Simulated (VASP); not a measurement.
# LuRu3C (Pm-3m) in VASP: further runs, part 2 of 2

VASP 6.6.1.

### 3 Single point, LDA

INCAR reads:

```
SYSTEM = LuRu3C
PREC = Accurate ; ENCUT = 600
EDIFF = 1E-6 ; ISMEAR = 0
SIGMA = 0.05 ; LREAL = .False.
LASPH = .True. ; NELM = 120
ALGO = Normal ; ISIF = 2
LWAVE = .False. ; LCHARG = .True.
GGA = CA ; LELF = .True.
LVHAR = .True. ; NBANDS = 44
GGA_COMPAT = .False.
```

KPOINTS reads:

```
Automatic mesh
0
Gamma
  5 5 5
  0 0 0
```

POSCAR reads:

```
LuRu3C
1.0
    4.1024540000      0.0000000000      0.0000000000
    0.0000000000      4.1024540000      0.0000000000
    0.0000000000      0.0000000000      4.1024540000
Lu Ru C
1 3 1
Direct
    0.5000000000      0.5000000000      0.5000000000
    0.5000000000      0.0000000000      0.0000000000
    0.0000000000      0.5000000000      0.0000000000
    0.0000000000      0.0000000000      0.5000000000
    0.0000000000      0.0000000000      0.0000000000
```

Potentials or basis: VASP PAW PBE potentials, release 64 (Lu, Ru_pv, C).

Command:

```sh
cat potpaw_PBE.64/Lu/POTCAR potpaw_PBE.64/Ru_pv/POTCAR potpaw_PBE.64/C/POTCAR > POTCAR
mpirun -np 1 vasp_std > vasp.out
```

OUTCAR:

```text
SYSTEM = LuRu3C
   PREC = Accurate
   ENCUT = 600
   EDIFF = 1E-6
   ISMEAR = 0
   LREAL = .False.
   LASPH = .True.
   NELM = 120
   ISIF = 2
   GGA = CA

 ion  position               nearest neighbor table
   1  0.500  0.500  0.500-   2 2.90   3 2.90   4 2.90   2 2.90   3 2.90   2 2.90   4 2.90   2 2.90
                             3 2.90   4 2.90   3 2.90   4 2.90
   2  0.500  0.000  0.000-   5 2.05   5 2.05   4 2.90   1 2.90   1 2.90   4 2.90   1 2.90   3 2.90
                             1 2.90   3 2.90   4 2.90   3 2.90   4 2.90   3 2.90
   3  0.000  0.500  0.000-   5 2.05   5 2.05   4 2.90   1 2.90   1 2.90   4 2.90   2 2.90   4 2.90
                             2 2.90   4 2.90   1 2.90   2 2.90   1 2.90   2 2.90
   4  0.000  0.000  0.500-   5 2.05   5 2.05   3 2.90   1 2.90   2 2.90   3 2.90   2 2.90   1 2.90
                             3 2.90   3 2.90   1 2.90   2 2.90   2 2.90   1 2.90
   5  0.000  0.000  0.000-   2 2.05   3 2.05   4 2.05   4 2.05   3 2.05   2 2.05

  LATTYP: Found a simple cubic cell.
 ALAT       =     4.1024540000

  Lattice vectors:

 A1 = (   4.1024540000,   0.0000000000,   0.0000000000)
 A2 = (   0.0000000000,   4.1024540000,   0.0000000000)
 A3 = (   0.0000000000,   0.0000000000,   4.1024540000)

Analysis of symmetry for initial positions (statically):
=====================================================================
 Subroutine PRICEL returns:
 Original cell was already a primitive cell.

 Routine SETGRP: Setting up the symmetry group for a
 simple cubic supercell.

 Subroutine GETGRP returns: Found 48 space group operations
 (whereof 48 operations were pure point group operations)
 out of a pool of 48 trial point group operations.

The static configuration has the point symmetry O_h .

Analysis of symmetry for dynamics (positions and initial velocities):
=====================================================================
 Subroutine PRICEL returns:
 Original cell was already a primitive cell.

[... 119 lines left out ...]
  volume/ion in A,a.u.               =      13.81        93.19
  Fermi-wavevector in a.u.,A,eV,Ry     =   1.652408  3.122598 37.150047  2.730451
  Thomas-Fermi vector in A             =   2.741022
   LORBIT       =      0    0 simple, 1 ext, 2 COOP (PROOUT), +10 PAW based schemes
   GGA     = CA    functional components
   LHFCALC =     F    Hartree Fock is set to
   AEXX    =    0.0000 exact exchange contribution
   IVDW    =     0    specifies the selected vdW correction
   LEPSILON=     F    determine dielectric tensor
   LRPA    =     F    only Hartree local field effects (RPA)
 non-spin polarized calculation
 Gauss-broadening in eV      SIGMA  =   0.05
  energy-cutoff  :      600.00
  volume of cell :       69.04
 maximum number of plane-waves:      2325
 NGX is ok and might be reduce to    36
   NGX = 17   NGY = 17   NGZ = 17

 number of electron      71.0000023 magnetization

 Free energy of the ion-electron system (eV)
  ---------------------------------------------------
  ext. energy  EPLUGINS =         0.00000000
  ---------------------------------------------------
  free energy    TOTEN  =       -48.70464290 eV

  energy without entropy =      -48.70182401  energy(sigma->0) =      -48.70323346

 E-fermi :   8.4744     XC(G=0): -13.6464

 val. band max:        8.4156166235   @ k =   0.4000   0.4000   0.4000
 cond. band min:       8.5150336267   @ k =   0.4000   0.4000   0.0000
 fundamental gap:      0.0994170032
 Fermi energy:         8.4744007910

 k-point     1 :       0.0000    0.0000    0.0000
  band No.  band energies     occupation
      1     -45.7976      2.00000
      2     -34.0496      2.00000
      3     -34.0496      2.00000
      4     -34.0496      2.00000
      5     -33.4427      2.00000
      6     -33.4427      2.00000
[... 459 lines left out ...]
     43      15.4073      0.00000
     44      15.4073      0.00000

------------------------ aborting loop because EDIFF is reached ----------------------------------------

  FORCE on cell =-STRESS in cart. coord.  units (eV):
  Direction    XX          YY          ZZ          XY          YZ          ZX
  --------------------------------------------------------------------------------------
  -------------------------------------------------------------------------------------
  Total       -3.5014939     -3.5014939     -3.5014939      0.0000000     -0.0000000      0.0000000
  in kB      -81.2517635    -81.2517635    -81.2517635      0.0000000     -0.0000000      0.0000000
  external PRESSURE =     -81.2517635 kB  Pullay stress =       0.0000000 kB

 VOLUME and BASIS-vectors are now :
 -----------------------------------------------------------------------------
  energy-cutoff  :      600.00
  volume of cell :       69.04
      direct lattice vectors                 reciprocal lattice vectors
     4.102454000  0.000000000  0.000000000     0.243756542  0.000000000  0.000000000
     0.000000000  4.102454000  0.000000000     0.000000000  0.243756542  0.000000000
     0.000000000  0.000000000  4.102454000     0.000000000  0.000000000  0.243756542

 POSITION                                       TOTAL-FORCE (eV/Angst)
 -----------------------------------------------------------------------------------
      2.05123      2.05123      2.05123         0.000000      0.000000      0.000000
      2.05123      0.00000      0.00000         0.000000      0.000000      0.000000
      0.00000      2.05123      0.00000         0.000000      0.000000      0.000000
      0.00000      0.00000      2.05123         0.000000      0.000000      0.000000
      0.00000      0.00000      0.00000         0.000000      0.000000      0.000000
 -----------------------------------------------------------------------------------
    total drift:                                0.000000      0.000000      0.000000

  FREE ENERGIE OF THE ION-ELECTRON SYSTEM (eV)
  ---------------------------------------------------
  free  energy   TOTEN  =       -48.7046429007 eV

  energy  without entropy=      -48.7018240104  energy(sigma->0) =      -48.70323346
```

OSZICAR:

```text
N       E                     dE             d eps       ncg     rms          rms(c)
DAV:   1     0.721449200888E+03    0.72145E+03   -0.39370E+04  1360   0.501E+03
DAV:   2     0.224157609980E+02   -0.69903E+03   -0.67659E+03  1100   0.857E+02
DAV:   3    -0.470363838926E+02   -0.69452E+02   -0.66182E+02  1060   0.165E+02
DAV:   4    -0.532801063850E+02   -0.62437E+01   -0.61451E+01  1332   0.415E+01
DAV:   5    -0.535036931480E+02   -0.22359E+00   -0.22281E+00  1220   0.642E+00    0.330E+01
DAV:   6    -0.493252610673E+02    0.41784E+01   -0.31199E+01  1112   0.417E+01    0.681E+00
DAV:   7    -0.487388654096E+02    0.58640E+00   -0.37277E+00  1264   0.526E+01    0.588E+00
DAV:   8    -0.487178084366E+02    0.21057E-01   -0.67059E-01  1236   0.484E+00    0.205E+00
DAV:   9    -0.487042804143E+02    0.13528E-01   -0.57350E-02  1296   0.207E+00    0.347E-01
DAV:  10    -0.487045860231E+02   -0.30561E-03   -0.43372E-03  1372   0.607E-01    0.148E-01
DAV:  11    -0.487046559956E+02   -0.69973E-04   -0.62238E-04  1204   0.125E-01    0.450E-02
DAV:  12    -0.487046478150E+02    0.81806E-05   -0.53596E-05  1328   0.605E-02    0.195E-02
DAV:  13    -0.487046433316E+02    0.44834E-05   -0.24280E-05  1180   0.528E-02    0.699E-03
DAV:  14    -0.487046429007E+02    0.43095E-06   -0.19621E-06   780   0.112E-02
   1 F= -.48704643E+02 E0= -.48703233E+02  d E =-.281889E-02
```

stdout:

```text
POSCAR found type information on POSCAR LuRuC
 POSCAR found :  3 types and       5 ions
 scaLAPACK will be used
 -----------------------------------------------------------------------------
|                                                                             |
|                                                                             |
|     You enforced a specific xc type in the INCAR file but a different       |
|     I HOPE YOU KNOW WHAT YOU ARE DOING!                                     |
|                                                                             |
 -----------------------------------------------------------------------------

 LDA part: xc-table for (Slater(with rela. corr.)+CA(PZ))
 , standard interpolation
 POSCAR, INCAR and KPOINTS ok, starting setup
 FFT: planning ... GRIDC
 FFT: planning ... GRID_SOFT
 FFT: planning ... GRID
 WAVECAR not read
 entering main loop
```

It took 40 s on 1 thread of Intel Xeon 8481C, shared host; peak memory 0.2 GiB.

What came out:

```yaml
Free_energy: -48.7046 eV
Pressure: -8.1 GPa
Band_gap_on_the_k_mesh: zero (an odd number of electrons rules out a gap without spin polarisation)
```

Levels at points of the mesh, in eV from the Fermi level:
| k point | band 32 | band 33 | band 34 | band 35 | band 36 | band 37 | band 38 | band 39 |
| --- | --- | --- | --- | --- | --- | --- | --- | --- |
| (0.00, 0.00, 0.00) | -1.19 | -1.19 | -0.42 | -0.42 | 1.37 | 1.46 | 1.46 | 1.46 |

Caveat: the cell stands under tension; the PAW data sets were made with another functional, which shifts forces and pressure a little; spin-orbit coupling is left out, which moves the levels of the heavy elements.

The gap in the log of VASP goes by the Fermi energy; the results here count the filled bands.